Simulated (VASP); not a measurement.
# K2GaF6 (a cell with a defect) in VASP: further runs, part 2 of 2

VASP 6.6.1. The steps go on from the part before.

**5. Single point, PBE**

The input, INCAR:

```
SYSTEM = K2GaF6
ALGO = Normal
EDIFF = 1E-6
ENCUT = 520
GGA = PE
ISIF = 2
ISMEAR = 0
LASPH = .True.
LCHARG = .True.
LELF = .True.
LREAL = .False.
LVHAR = .True.
LWAVE = .False.
NBANDS = 46
NELM = 60
PREC = Accurate
SIGMA = 0.1
```

The input, KPOINTS:

```
k-points
0
Gamma
  3 3 3
  0 0 0
```

The input, POSCAR:

```
K2GaF6
1.0
    0.0000000000      4.4003710000      4.4003710000
    4.4003710000      0.0000000000      4.4003710000
    4.4003710000      4.4003710000      0.0000000000
K Ga F
2 1 6
Direct
    0.2630986115      0.2369985394      0.2637142414
    0.7389303084     -0.2366135719     -0.2673966581
    0.5010288905      0.5001710083      0.4981459518
    0.6598561803      0.3864319622      0.2021843158
    0.2202266582      0.7684324799      0.3665015973
    0.3422001236      0.6139124406      0.7941095194
    0.7818232826      0.2319148772      0.6298056459
    0.3139211444      0.2558678575      0.6846655657
    0.6881387956      0.7444717729      0.3116289513
```

Potentials or basis: VASP PAW PBE potentials, release 64 (K_sv, Ga_d, F).

Command:

```console
$ cat potpaw_PBE.64/K_sv/POTCAR potpaw_PBE.64/Ga_d/POTCAR potpaw_PBE.64/F/POTCAR > POTCAR
$ mpirun -np 1 vasp_std > vasp.out
```

OUTCAR:

```text
SYSTEM = K2GaF6
   EDIFF = 1E-6
   ENCUT = 520
   GGA = PE
   ISIF = 2
   ISMEAR = 0
   LASPH = .True.
   LREAL = .False.
   NELM = 60
   PREC = Accurate

 ion  position               nearest neighbor table
   1  0.263  0.237  0.264-   6 2.67   7 2.71   5 2.78   4 2.85   8 2.85
   2  0.739  0.763  0.733-   4 2.67   5 2.71   7 2.78   6 2.85   9 2.85
   3  0.501  0.500  0.498-   4 1.91   6 1.91   5 1.91   7 1.91   9 1.92   8 1.92
   4  0.660  0.386  0.202-   3 1.91   2 2.67   1 2.85
   5  0.220  0.768  0.367-   3 1.91   2 2.71   1 2.78
   6  0.342  0.614  0.794-   3 1.91   1 2.67   2 2.85
   7  0.782  0.232  0.630-   3 1.91   1 2.71   2 2.78
   8  0.314  0.256  0.685-   3 1.92   1 2.85
   9  0.688  0.744  0.312-   3 1.92   2 2.85

  LATTYP: Found a face centered cubic cell.
 ALAT       =     8.8007420000

  Lattice vectors:

 A1 = (   0.0000000000,   4.4003710000,   4.4003710000)
 A2 = (   4.4003710000,   0.0000000000,   4.4003710000)
 A3 = (   4.4003710000,   4.4003710000,   0.0000000000)

Analysis of symmetry for initial positions (statically):
=====================================================================
 Subroutine PRICEL returns:
 Original cell was already a primitive cell.

 Routine SETGRP: Setting up the symmetry group for a
 face centered cubic supercell.

 Subroutine GETGRP returns: Found  1 space group operations
 (whereof  1 operations were pure point group operations)
 out of a pool of 48 trial point group operations.

The static configuration has the point symmetry C_1 .

Analysis of symmetry for dynamics (positions and initial velocities):
=====================================================================
 Subroutine PRICEL returns:
 Original cell was already a primitive cell.

 Routine SETGRP: Setting up the symmetry group for a
 face centered cubic supercell.
[... 132 lines left out ...]
   LORBIT       =      0    0 simple, 1 ext, 2 COOP (PROOUT), +10 PAW based schemes
   GGA     = PE    functional components
   LHFCALC =     F    Hartree Fock is set to
   AEXX    =    0.0000 exact exchange contribution
   IVDW    =     0    specifies the selected vdW correction
   LEPSILON=     F    determine dielectric tensor
   LRPA    =     F    only Hartree local field effects (RPA)
 non-spin polarized calculation
 Gauss-broadening in eV      SIGMA  =   0.10
  energy-cutoff  :      520.00
  volume of cell :      170.41
 maximum number of plane-waves:      4621
 NGX is ok and might be reduce to    48
   NGX = 23   NGY = 23   NGZ = 23

 number of electron      73.0000001 magnetization

 Free energy of the ion-electron system (eV)
  ---------------------------------------------------
  ext. energy  EPLUGINS =         0.00000000
  ---------------------------------------------------
  free energy    TOTEN  =       -37.56909703 eV

  energy without entropy =      -37.47484076  energy(sigma->0) =      -37.52196889

 E-fermi :  -4.0785     XC(G=0):  -7.8505

 val. band max:       -4.0990839137   @ k =   0.0000   0.3333   0.0000
 cond. band min:       2.4165542533   @ k =   0.0000   0.0000   0.0000
 fundamental gap:      6.5156381670
 Fermi energy:        -4.0785032427

 k-point     1 :       0.0000    0.0000    0.0000
  band No.  band energies     occupation
      1     -29.5992      2.00000
      2     -29.5808      2.00000
      3     -24.1678      2.00000
      4     -23.6707      2.00000
      5     -23.6621      2.00000
      6     -23.6072      2.00000
[... 675 lines left out ...]
     45       7.7041      0.00000
     46       7.9335      0.00000

------------------------ aborting loop because EDIFF is reached ----------------------------------------

  FORCE on cell =-STRESS in cart. coord.  units (eV):
  Direction    XX          YY          ZZ          XY          YZ          ZX
  --------------------------------------------------------------------------------------
  -------------------------------------------------------------------------------------
  Total        0.0967535      0.1029234      0.0626542      0.0233207     -0.1593654     -0.0989875
  in kB        0.9096606      0.9676687      0.5890649      0.2192577     -1.4983273     -0.9306643
  external PRESSURE =       0.8221314 kB  Pullay stress =       0.0000000 kB

 VOLUME and BASIS-vectors are now :
 -----------------------------------------------------------------------------
  energy-cutoff  :      520.00
  volume of cell :      170.41
      direct lattice vectors                 reciprocal lattice vectors
     0.000000000  4.400371000  4.400371000    -0.113626783  0.113626783  0.113626783
     4.400371000  0.000000000  4.400371000     0.113626783 -0.113626783  0.113626783
     4.400371000  4.400371000  0.000000000     0.113626783  0.113626783 -0.113626783

 POSITION                                       TOTAL-FORCE (eV/Angst)
 -----------------------------------------------------------------------------------
      2.20332      2.31817      2.20061        -0.000605     -0.000332     -0.000397
      6.58291      6.47529      6.61075         0.000257      0.000331      0.000327
      4.39297      4.39674      4.40565         0.000535      0.000168     -0.000176
      2.59013      3.79330      4.60406        -0.088650     -0.025897      0.008869
      4.99413      2.58182      4.35047         0.025518     -0.088342     -0.002771
      6.19582      5.00018      4.20725         0.088676      0.025748     -0.008904
      3.79189      6.21169      4.46082        -0.025925      0.088438      0.002968
      4.13870      4.39415      2.50728        -0.010236      0.000832     -0.094145
      4.64723      4.39935      6.30402         0.010430     -0.000946      0.094229
 -----------------------------------------------------------------------------------
    total drift:                                0.000457      0.000088     -0.000213

  FREE ENERGIE OF THE ION-ELECTRON SYSTEM (eV)
  ---------------------------------------------------
  free  energy   TOTEN  =       -37.5690970341 eV

  energy  without entropy=      -37.4748407558  energy(sigma->0) =      -37.52196889
```

OSZICAR:

```text
N       E                     dE             d eps       ncg     rms          rms(c)
DAV:   1     0.894097755650E+03    0.89410E+03   -0.35981E+04  1358   0.178E+03
DAV:   2     0.697327878456E+02   -0.82436E+03   -0.78999E+03  1612   0.547E+02
DAV:   3    -0.339219690980E+02   -0.10365E+03   -0.10285E+03  1378   0.178E+02
DAV:   4    -0.405679084125E+02   -0.66459E+01   -0.65955E+01  1928   0.426E+01
[... 11 lines left out ...]
DAV:  16    -0.375691123172E+02    0.21064E-04   -0.19956E-04  1672   0.788E-02    0.726E-02
DAV:  17    -0.375690985003E+02    0.13817E-04   -0.54155E-05  1664   0.440E-02    0.381E-02
DAV:  18    -0.375690962941E+02    0.22062E-05   -0.11309E-05  1360   0.204E-02    0.181E-02
DAV:  19    -0.375690967088E+02   -0.41468E-06   -0.11035E-05  1232   0.130E-02    0.495E-03
DAV:  20    -0.375690970341E+02   -0.32529E-06   -0.94469E-07  1008   0.584E-03
   1 F= -.37569097E+02 E0= -.37521969E+02  d E =-.942563E-01
```

stdout:

```text
POSCAR found type information on POSCAR K GaF
 POSCAR found :  3 types and       9 ions
 scaLAPACK will be used
 LDA part: xc-table for (Slater+PW92), standard interpolation
 POSCAR, INCAR and KPOINTS ok, starting setup
 FFT: planning ... GRIDC
 FFT: planning ... GRID_SOFT
 FFT: planning ... GRID
 WAVECAR not read
 entering main loop
```

Run time: 2.5 min. Hardware: 1 thread of Intel Xeon 6975P-C (Granite Rapids), shared host; peak memory 0.34 GiB.

What came out:

```yaml
Free_energy: -37.5691 eV
Pressure: 0.1 GPa
Largest_force: 0.095 eV/Å
Band_gap_on_the_k_mesh: none (metal or under the smearing width)
```

Forces in eV/Å, atoms in the order of the input:
```
K   -0.001  0.000  0.000
K    0.000  0.000  0.000
Ga   0.001  0.000  0.000
F   -0.089 -0.026  0.009
F    0.026 -0.088 -0.003
F    0.089  0.026 -0.009
F   -0.026  0.088  0.003
F   -0.010  0.001 -0.094
F    0.010 -0.001  0.094
```

Caveat: the k mesh is coarse (spacing up to 0.41 Å⁻¹), so the values aren't converged; an odd number of electrons without spin polarisation forces a metal; a magnetic or distorted state may lie lower.
